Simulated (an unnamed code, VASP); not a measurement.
## ZrO2 in two plane-wave programs

Wanted: the spread between two codes on one cell, functional and k mesh. The cell is taken from a series of VASP runs on this material, whose earlier steps may have relaxed, scaled or displaced it; both programs get it as it stands.

Program: the unnamed code. Level of theory: plane waves, with VASP 6.6.1 beside it; relaxation of cell and atoms at LDA. Results are calculated unless marked as measured.

## (1) The starting structure

It takes space group Fm-3m (No. 225, cubic). Conventional cell: a = 5.030 Å, b = 5.030 Å, c = 5.030 Å, α = 90.00°, β = 90.00°, γ = 90.00°. Nearest to Zr lie 8 O at 2.18 Å. O has 4 Zr at 2.18 Å nearest. Farther neighbours and most contacts between anions are not listed.

As a file:

```
Zr O
1.0
     0.00000    2.51507    2.51507
     2.51507    0.00000    2.51507
     2.51507    2.51507    0.00000
Zr O
1 2
Direct
  0.00000 0.00000 0.00000
  0.25000 0.25000 0.25000
  0.75000 0.75000 0.75000
```

## (2) VASP: relaxation of cell and atoms, LDA

The relaxed volume is the usual yardstick between codes: its relative difference is about their pressure difference at one cell divided by the bulk modulus.

Lines of VASP's logs that name or quote its potential files are left out.

Input file INCAR:

```
SYSTEM = ZrO2
PREC = Accurate
ENCUT = 560
EDIFF = 1E-07
NELM = 100
ISMEAR = 0
SIGMA = 0.03
LREAL = .FALSE.
ALGO = Normal
GGA = CA
NBANDS = 18
LASPH = .TRUE.
LORBIT = 11
LWAVE = .FALSE.
LCHARG = .FALSE.
KPAR = 4
IBRION = 2
NSW = 50
ISIF = 3
EDIFFG = -0.003
```

Input file POSCAR:

```
ZrO2
1.0
    0.0000000000      2.5150690518      2.5150690518
    2.5150690518      0.0000000000      2.5150690518
    2.5150690518      2.5150690518      0.0000000000
Zr O
1 2
Direct
    0.0000000000      0.0000000000      0.0000000000
    0.2500000000      0.2500000000      0.2500000000
    0.7500000000      0.7500000000      0.7500000000
```

Input file KPOINTS:

```
Automatic mesh
0
Gamma
8 8 8
0 0 0
```

Potentials, in the order of the species: Zr_sv and O (LDA family, release 64).

Started as:

```
mpirun -np 4 vasp_std
```

Numbers of over 12 decimals in the logs are rounded to 6 here.

Log:

```text
[banner, memory and clock lines left out]
running    4 mpi-ranks, on    1 nodes
 distrk:  each k-point on    1 cores,    4 groups
 distr:  one band on    1 cores,    1 groups

 POSCAR found type information on POSCAR ZrO
 POSCAR found :  2 types and       3 ions
 LDA part: xc-table for (Slater(with rela. corr.)+CA(PZ))
 , standard interpolation
 POSCAR, INCAR and KPOINTS ok, starting setup
 FFT: planning ... GRIDC
 FFT: planning ... GRID_SOFT
 FFT: planning ... GRID
 WAVECAR not read
 entering main loop
       N       E                     dE             d eps       ncg     rms          rms(c)
DAV:   1     0.191418902059E+03    0.19142E+03   -0.15203E+04  1044   0.145E+03
DAV:   2    -0.280821932955E+02   -0.21950E+03   -0.21380E+03  1258   0.370E+02
DAV:   3    -0.371901911901E+02   -0.91080E+01   -0.90717E+01  1394   0.735E+01
DAV:   4    -0.374903700459E+02   -0.30018E+00   -0.29995E+00  1430   0.105E+01
DAV:   5    -0.374973634675E+02   -0.69934E-02   -0.69933E-02  1308   0.137E+00    0.264E+01
DAV:   6    -0.315278868506E+02    0.59695E+01   -0.24662E+01  1090   0.412E+01    0.971E+00
DAV:   7    -0.314339453404E+02    0.93942E-01   -0.13228E+00  1404   0.841E+00    0.758E+00
DAV:   8    -0.313731754197E+02    0.60770E-01   -0.23514E-01  1084   0.452E+00    0.109E+00
DAV:   9    -0.313687913313E+02    0.43841E-02   -0.29256E-02  1224   0.129E+00    0.479E-01
DAV:  10    -0.313688061298E+02   -0.14798E-04   -0.40436E-03  1108   0.647E-01    0.234E-01
DAV:  11    -0.313687461734E+02    0.59956E-04   -0.93244E-04  1064   0.300E-01    0.941E-02
DAV:  12    -0.313687106181E+02    0.35555E-04   -0.13163E-04  1120   0.102E-01    0.626E-03
DAV:  13    -0.313687106905E+02   -0.72396E-07   -0.29762E-06  1238   0.163E-02    0.457E-03
DAV:  14    -0.313687105951E+02    0.95433E-07   -0.37283E-07  1160   0.464E-03
   1 F= -.31368711E+02 E0= -.31368711E+02  d E =-.313687E+02
 curvature:   0.00 expect dE= 0.000E+00 dE for cont linesearch  0.000E+00
 trial: gam= 0.00000 g(F)=  0.334E-47 g(S)=  0.228E-04 ort = 0.000E+00 (trialstep = 0.100E+01)
 search vector abs. value=  0.228E-04
 bond charge predicted
       N       E                     dE             d eps       ncg     rms          rms(c)
DAV:   1    -0.313688670986E+02   -0.15641E-03   -0.51440E-03  1120   0.695E-01    0.151E-01
DAV:   2    -0.313687332872E+02    0.13381E-03   -0.47271E-04  1198   0.178E-01    0.576E-02
DAV:   3    -0.313687049938E+02    0.28293E-04   -0.95639E-05  1368   0.836E-02    0.114E-02
DAV:   4    -0.313687050288E+02   -0.34982E-07   -0.14342E-05  1594   0.246E-02    0.116E-02
DAV:   5    -0.313687061821E+02   -0.11533E-05   -0.80722E-07  1524   0.582E-03    0.618E-03
DAV:   6    -0.313687070389E+02   -0.85685E-06   -0.15725E-06  1620   0.661E-03    0.657E-04
DAV:   7    -0.313687070364E+02    0.25479E-08   -0.13317E-08   546   0.919E-04
   2 F= -.31368707E+02 E0= -.31368707E+02  d E =0.355868E-05
 trial-energy change:    0.000004  1 .order    0.000005   -0.000023    0.000033
 step:   0.4495(harm=  0.4089)  dis= 0.00000  next Energy=   -31.368716 (dE=-0.527E-05)
 bond charge predicted
       N       E                     dE             d eps       ncg     rms          rms(c)
DAV:   1    -0.313687648697E+02   -0.57831E-04   -0.15503E-03  1116   0.381E-01    0.835E-02
DAV:   2    -0.313687241712E+02    0.40699E-04   -0.14320E-04  1198   0.981E-02    0.318E-02
DAV:   3    -0.313687156261E+02    0.85451E-05   -0.29014E-05  1368   0.460E-02    0.625E-03
DAV:   4    -0.313687156393E+02   -0.13274E-07   -0.43424E-06  1602   0.135E-02    0.635E-03
DAV:   5    -0.313687159868E+02   -0.34741E-06   -0.21960E-07  1038   0.319E-03    0.335E-03
DAV:   6    -0.313687162513E+02   -0.26455E-06   -0.63780E-07  1476   0.404E-03    0.521E-04
DAV:   7    -0.313687162488E+02    0.25334E-08   -0.64196E-09   532   0.598E-04
   3 F= -.31368716E+02 E0= -.31368716E+02  d E =-.565371E-05
 curvature:  -0.20 expect dE=-0.115E-07 dE for cont linesearch -0.115E-07
 trial: gam= 0.00000 g(F)=  0.397E-49 g(S)=  0.566E-07 ort =-0.114E-05 (trialstep = 0.890E+00)
 search vector abs. value=  0.567E-07
 reached required accuracy - stopping structural energy minimisation
```

From OUTCAR (step 2):

```text
ion  position               nearest neighbor table
   1  0.000  0.000  0.000-   3 2.18   3 2.18   3 2.18   2 2.18   3 2.18   2 2.18   2 2.18   2 2.18

  LATTYP: Found a face centered cubic cell.
 ALAT       =     5.0301381036

 Subroutine GETGRP returns: Found 48 space group operations
 (whereof 48 operations were pure point group operations)

The static configuration has the point symmetry O_h .

 Found     29 irreducible k-points:

   k-points           NKPTS =     29   k-points in BZ     NKDIM =     29   number of bands    NBANDS=     18

   dimension x,y,z NGX =    28 NGY =   28 NGZ =   28
   dimension x,y,z NGXF=    56 NGYF=   56 NGZF=   56

   ENCUT  =  560.0 eV  41.16 Ry    6.42 a.u.   6.86  6.86  6.86*2*pi/ulx,y,z

   NELECT =      24.0000    total number of electrons

 k-points in reciprocal lattice and weights: Automatic mesh
   0.00000000  0.00000000  0.00000000       0.002
   0.12500000  0.00000000  0.00000000       0.016
   0.25000000  0.00000000  0.00000000       0.016
   0.37500000  0.00000000  0.00000000       0.016
   0.50000000  0.00000000  0.00000000       0.008
   0.12500000  0.12500000  0.00000000       0.012
   0.25000000  0.12500000  0.00000000       0.047
   0.37500000  0.12500000  0.00000000       0.047
   0.50000000  0.12500000  0.00000000       0.047
[...]
-0.37500000  0.50000000  0.12500000       0.023
  -0.25000000  0.50000000  0.25000000       0.012

 average (electrostatic) potential at core
       1 -75.0881       2 -67.2946       3 -67.2946

 E-fermi :   7.5372

 k-point     1 :       0.0000    0.0000    0.0000
  band No.  band energies     occupation
    ...
      8       1.8539      2.00000
      9       1.8539      2.00000
     10       6.7934      2.00000
     11       6.7934      2.00000
     12       6.7934      2.00000
     13      10.6694      0.00000
     14      10.6694      0.00000
     15      13.9959      0.00000
     16      17.1684      0.00000
     17      17.1684      0.00000
    ...

 k-point     2 :       0.1250    0.0000    0.0000
  band No.  band energies     occupation
    ...
      8       2.0124      2.00000
      9       2.3116      2.00000
     10       6.4198      2.00000
     11       6.4900      2.00000
     12       6.4900      2.00000
     13      10.9901      0.00000
     14      10.9901      0.00000
     15      14.4589      0.00000
     16      16.5949      0.00000
     17      16.9169      0.00000
    ...

 k-point     3 :       0.2500    0.0000    0.0000
  band No.  band energies     occupation
    ...
      8       2.3980      2.00000
      9       3.3712      2.00000
     10       5.6764      2.00000
     11       5.9762      2.00000
     12       5.9762      2.00000
     13      11.4453      0.00000
     14      11.4453      0.00000
     15      14.3123      0.00000
     16      16.4527      0.00000
     17      16.4527      0.00000
    ...

  Total       -0.0010832     -0.0010832     -0.0010832      0.0000000      0.0000000      0.0000000
  in kB       -0.0545175     -0.0545175     -0.0545175      0.0000000      0.0000000      0.0000000
  external PRESSURE =      -0.0545175 kB  Pullay stress =       0.0000000 kB

  energy-cutoff  :      560.00
  volume of cell :       31.83
      direct lattice vectors                 reciprocal lattice vectors
     0.000000000  2.515464380  2.515464380    -0.198770455  0.198770455  0.198770455
     2.515464380  0.000000000  2.515464380     0.198770455 -0.198770455  0.198770455
     2.515464380  2.515464380 -0.000000000     0.198770455  0.198770455 -0.198770455

 POSITION                                       TOTAL-FORCE (eV/Angst)
 -----------------------------------------------------------------------------------
      0.00000      0.00000      0.00000         0.000000      0.000000      0.000000
      1.25773      1.25773      1.25773         0.000000     -0.000000     -0.000000
      3.77320      3.77320      3.77320        -0.000000      0.000000      0.000000
 -----------------------------------------------------------------------------------
    total drift:                                0.000000      0.000000      0.000000

  FREE ENERGIE OF THE ION-ELECTRON SYSTEM (eV)
  ---------------------------------------------------
  free  energy   TOTEN  =       -31.3687162488 eV

  energy  without entropy=      -31.3687162488  energy(sigma->0) =      -31.36871625

 reached required accuracy - stopping structural energy minimisation

 total charge
# of ion       s       p       d       tot
------------------------------------------
    1        2.179   6.063   1.373   9.615
    2        1.552   3.538   0.000   5.090
    3        1.552   3.538   0.000   5.090
--------------------------------------------------
tot          5.283  13.140   1.373  19.796

[... 3 further parts left out ...]
```

CONTCAR:

```
ZrO2
   1.00000000000000
     0.0000000000000000    2.5154643801472574    2.5154643801472574
     2.5154643801472574    0.0000000000000000    2.5154643801472574
     2.5154643801472574    2.5154643801472574   -0.0000000000000000
  Zr              O
     1     2
Direct
     0.0000000000000000    0.0000000000000000    0.0000000000000000
     0.2500000000000000    0.2500000000000000    0.2500000000000000
     0.7500000000000000    0.7500000000000000    0.7500000000000000
```

The run keeps the 48 symmetry operations of its start, so it cannot find a distortion of lower symmetry.

## (3) the unnamed code: relaxation of cell and atoms, LDA

The unnamed code runs on its default PAW (the set named soft_2) files.

The same cell, functional (in two slightly different forms), mesh and smearing now go to the unnamed code, which takes its cutoff from its data sets.

Input file input.yaml:

```yaml
crystal:
  lattice:
    - [0.0, 2.5150690518, 2.5150690518]
    - [2.5150690518, 0.0, 2.5150690518]
    - [2.5150690518, 2.5150690518, 0.0]
  atoms:
    - { symbol: Zr, position: [0.0, 0.0, 0.0] }
    - { symbol: O, position: [0.25, 0.25, 0.25] }
    - { symbol: O, position: [0.75, 0.75, 0.75] }
hamiltonian:
  xc: lda
  pseudopotentials: { kind: paw }
kpoints:
  mp_grid: { grid: [8, 8, 8] }
scf:
  occupations: { method: gaussian, width: 0.03 }
relax:
  f_tol: 0.01
  max_steps: 60
  cell: { stress_tol: 0.05 }
output:
  forces: true
  stress: true
  write_density: true
  write_potential: true
  elf: true
  volumetric_format: npy
```

Started as:

```
dft run input.yaml --threads 4 --pin off --max-ram 9216MiB --backend cpu --events-out ev --progress --plain --runs-dir out
```

Log:

```text
Engine: dft, aarch64-unknown-linux-gnu
Pseudopotentials: kind: paw
Pseudopotential: Zr, paw, valence charge 12, recommended cutoff 420 eV (normal), Zr.paw
Pseudopotential: O, paw, valence charge 6, recommended cutoff 420 eV (normal), O.paw
Functional definition: SPW92
  exchange = slater_x
  correlation = pw_c
Crystal: 3 atoms, lattice volume = 31.819 Å³
Basis set: ecut = 420 eV, 609 PW (Γ)
Bands: 16, of which v1, the nominal top of the filled ones, is band 12 counted from 1 (11 counted from 0)
Symmetry: 48 space group operations
Space group: Fm-3m (ITA 225), of the structure as read, at distance tolerance 3.2e-5 Å
k-points: 29 of 512
Non-local potential: Zr, projectors of the file, l = 0: 3, l = 1: 2, l = 2: 2, l = 3: 2
Non-local potential: O, projectors of the file, l = 0: 2, l = 1: 2, l = 2: 1
PAW form: soft (Blöchl's): semilocal exchange-correlation on the pseudo side does not see the compensation charge
PAW frozen core: Zr, regenerated for the run's functional, and the local potential with it (the file was generated under x = pbe(κ = 0.804, μ = 0.219515), c = pbe(β = 0.066725))
PAW frozen core: O, regenerated for the run's functional, and the local potential with it (the file was generated under x = pbe(κ = 0.804, μ = 0.219515), c = pbe(β = 0.066725))
PAW one-centre angular grid: Zr, 590 points (default); XC on 64 Gauss nodes
PAW one-centre angular grid: O, 110 points (default); XC on 64 Gauss nodes
Initial density: superposition of atomic densities (neutral atoms: chi_scale 0, normalization atom), corrected by the library's trained network
Initial wavefunctions: pseudopotential atomic-orbital guess
Functional: x = slater, c = lda
SCF iter   1: F=—  HF=-5193.570164 eV  |F-HF|=—  |Δ(HF+E_count)|=         —  Δρ=1.68e-2  dr2=7.80e-2  ethr=1.77e-3  ⟨swp⟩=5.9  Hψ=2230  notcnv=0
preconditioner: auto → none  [insulator: Δε(μ)=3.118 eV  Ē_g=17.300 eV  σ=0.030 eV  W_gap=1.00  n_scr=14 (ndim 8)  ℏωp=30.9 eV  f_vac=0.020  D(μ)=0.00/eV (n_scr^D=0)  ε∞_Penn≈4.2]
SCF iter   2: F=—  HF=-5193.560954 eV  |F-HF|=—  |Δ(HF+E_count)|=   9.21e-3  Δρ=1.25e-2  dr2=3.81e-2  ethr=3.25e-4  ⟨swp⟩=2.0  Hψ=1026  notcnv=0
SCF iter   3: F=—  HF=-5193.550663 eV  |F-HF|=—  |Δ(HF+E_count)|=   1.03e-2  Δρ=2.42e-3  dr2=7.73e-4  ethr=1.59e-4  ⟨swp⟩=2.0  Hψ=759  notcnv=0
SCF iter   4: F=—  HF=-5193.550448 eV  |F-HF|=—  |Δ(HF+E_count)|=   2.15e-4  Δρ=3.46e-4  dr2=1.38e-5  ethr=3.22e-6  ⟨swp⟩=2.8  Hψ=819  notcnv=0
SCF iter   5: F=—  HF=-5193.550445 eV  |F-HF|=—  |Δ(HF+E_count)|=   3.60e-6  Δρ=2.47e-5  dr2=1.30e-7  ethr=5.73e-8  ⟨swp⟩=2.7  Hψ=746  notcnv=0
SCF iter   6: F=-5193.550444 eV  HF=-5193.550444 eV  |F-HF|=6.12e-9  |Δ(HF+E_count)|=   2.50e-8  Δρ=5.87e-6  dr2=8.44e-9  ethr=4.17e-10  ⟨swp⟩=7.9  Hψ=2628  notcnv=0
SCF 1 converged in 6 iterations: F = -5193.550444 eV  dr2 = 8.44e-9
  greatest PAW one-centre occupation: 0.997 electrons in one spin orbital (limit 2), on the Zr atom at site 0 (counted from 0), in its partial waves of l = 0
relax step   1: F+E_penalty+E_count = -5193.55044448 eV  Δ(F+E_penalty+E_count) = +0.000e0 eV  max|allowed force component| = 5.782e-18 eV/Å  Δτ_max = 0.0000 Å  P = -0.637 GPa  Ω = 31.819 Å³  (6 SCF iters, dr2 threshold 1.00e-7 eV, accepted)
[...]
relax step   2: F+E_penalty+E_count = -5193.55110502 eV  Δ(F+E_penalty+E_count) = -6.605e-4 eV  max|allowed force component| = 6.312e-18 eV/Å  Δτ_max = 0.0000 Å  P = +0.108 GPa  Ω = 31.734 Å³  energy of the carried Pulay correction = +5.203e-4 eV  (4 SCF iters, dr2 threshold 3.00e-7 eV, accepted)
[...]
relax step   3: F+E_penalty+E_count = -5193.55103391 eV  Δ(F+E_penalty+E_count) = +7.111e-5 eV  max|allowed force component| = 5.397e-18 eV/Å  Δτ_max = 0.0000 Å  P = +0.001 GPa  Ω = 31.746 Å³  energy of the carried Pulay correction = +4.450e-4 eV  (3 SCF iters, dr2 threshold 2.91e-8 eV, accepted)
[...]
relax step   4: F+E_penalty+E_count = -5193.55035477 eV  Δ(F+E_penalty+E_count) = +6.791e-4 eV  max|allowed force component| = 6.698e-18 eV/Å  Δτ_max = 0.0000 Å  P = -0.022 GPa  Ω = 31.746 Å³  stress off target by 2.24e-2 GPa  SCF on the basis re-selected at this cell (its energy is not comparable with the rows above)  (6 SCF iters)
basis re-selected at this cell: Δ(F+E_penalty+E_count) = +6.791e-4 eV, ΔP = -0.023 GPa vs the last step (what re-selecting the basis moved, of the pressure what is left beyond the Pulay correction that the steps carried, after the strain that the cell walked since its last selection, with what the two solves' SCF thresholds leave and, on support functions, any second-order correction that the steps lacked; it is no m [...]
SCF converged after 6 iterations
Free energy (F): -5193.550355 eV
Harris-Foulkes:  -5193.550355 eV  (|F-HF|=9.09e-13)
Internal energy: -5193.550355 eV  (E = F + TS)
E sigma→0 (E₀):  -5193.550355 eV
Fermi energy:    14.085391 eV
--- Per-component energies (eV) ---
  E_band       = -52.808232
  E_kinetic    = 688.456711
  E_local      = -1114.175259  (includes V_loc(G=0)·N_el)
  E_nonlocal   = 179.283949
  E_hartree    = 365.342728
  E_xc         = -308.818515
  E_vxc        = -381.420529  (∫ρ·V_xc dr)
  E_paw        = -3142.415840  (= ΣΔE_a)
  E_vpaw       = -155.643659  (= ΣTr[D̂ρ^β])
  E_aug_tail   = 0.005093  (compensation charges beyond the density's cutoff)
  E_ewald      = -1861.793464
  E_core_change = 0.564244  (= ΣΔE_core)
  E_smearing   = -0.000000  (= −TS)
  E_closure    = -0.000000  (closes the sum)
  Σ components = -5193.550355   (vs F -5193.550355, Δ=0.00e0)
--- Forces (eV/Å), atoms counted from 1 ---
  atom   1  Zr    -0.00000000     0.00000000     0.00000000
  atom   2  O      0.00000000     0.00000000    -0.00000000
  atom   3  O      0.00000000    -0.00000000     0.00000000
  max |Σ_I F_I| component: 9.25e-18 eV/Å
--- Stress (GPa, compression-positive) ---
       -0.022407       0.000000      -0.000000
       -0.000000      -0.022407      -0.000000
       -0.000000       0.000000      -0.022407
  P = ⅓ Tr σ = -0.0224 GPa (-0.224 kbar)
--- Band table (eV; the first three rows and the last of 29) ---
  k-point 0: bands = [... 8 lower, 6.9087, 11.8563, 11.8563, 11.8563, 15.7593, 15.7593, 19.0691, 22.2670]
  k-point 1: bands = [... 8 lower, 7.3677, 11.4815, 11.5537, 11.5537, 16.0790, 16.0790, 19.5354, 21.6915]
  k-point 2: bands = [... 8 lower, 8.4294, 10.7354, 11.0402, 11.0402, 16.5329, 16.5329, 19.4018, 21.5506]
  k-point 28: bands = [... 8 lower, 9.9501, 9.9501, 10.9783, 12.1976, 16.9189, 17.0945, 19.0521, 19.0521]
--- Relaxed structure (3 steps of the walk, 3 accepted, 1 SCFs on fresh bases) ---
  F+E_penalty+E_count = -5193.55035477 eV   max|allowed force component| = 6.698e-18 eV/Å   (the final SCF, on the basis selected at the relaxed cell)
  cell:  # Å, volume = 31.7460 Å³
    - [0, 2.513157, 2.513157]
    - [2.513157, 0, 2.513157]
    - [2.513157, 2.513157, 0]
  atoms:
    - { symbol: Zr, position: [0, 0, 0] }
    - { symbol: O, position: [0.25, 0.25, 0.25] }
    - { symbol: O, position: [0.75, 0.75, 0.75] }
```

The job ended after 1.3 s (4 threads of Arm Neoverse V2, shared host; peak memory 0.3 GiB).

## (4) Comparison

Known differences besides the potentials themselves: the two LDA forms differ slightly; both relaxations stop at a tolerance, which leaves soft axes loose, and VASP keeps its plane-wave basis; the cutoff is 420 eV in the unnamed code and 560 eV in VASP; VASP's log shows a relativistic correction to its local exchange, the unnamed code's none; the unnamed code adds a Pulay correction to the stress that steers its cell, VASP none. Total energies have different zeros and are not compared.

Compared:

```tsv
quantity	unnamed code	VASP	difference
volume (Å³)	31.75	31.83	-0.27 %
edge a after relaxation, in the typed setting (Å)	3.554	3.557	-0.09 %
```

The walks stopped with -0.02 GPa left in the unnamed code and -0.01 GPa in VASP; each walk ends within a tolerance, so the volume difference is uncertain by about these residues over the bulk modulus, most in soft cells.

## (5) What came out

| Quantity | Value |
| --- | --- |
| difference in volume (relaxation of cell and atoms, LDA) | -0.27 % |

**Reading.** The difference in volume is -0.27 % (relaxation of cell and atoms, LDA), within the 1.2 % picked in this series as the mark of a large difference, as far as the stopping tolerances let one tell. How closely two codes agree says nothing of how well the functional describes the real material.

[Lines on the potential files, build, host, timing and source positions are cut from VASP's logs without a mark.]

[Logs are printed without paths, hosts, clocks, repeated set-up lines and the standing remarks that a program may print on its own settings, such as how far it seeks lower states.]

[Hosts, paths, dates, database ids (printed as entryN), source tags and the programs' standing remarks are cut or masked in the printed files.]
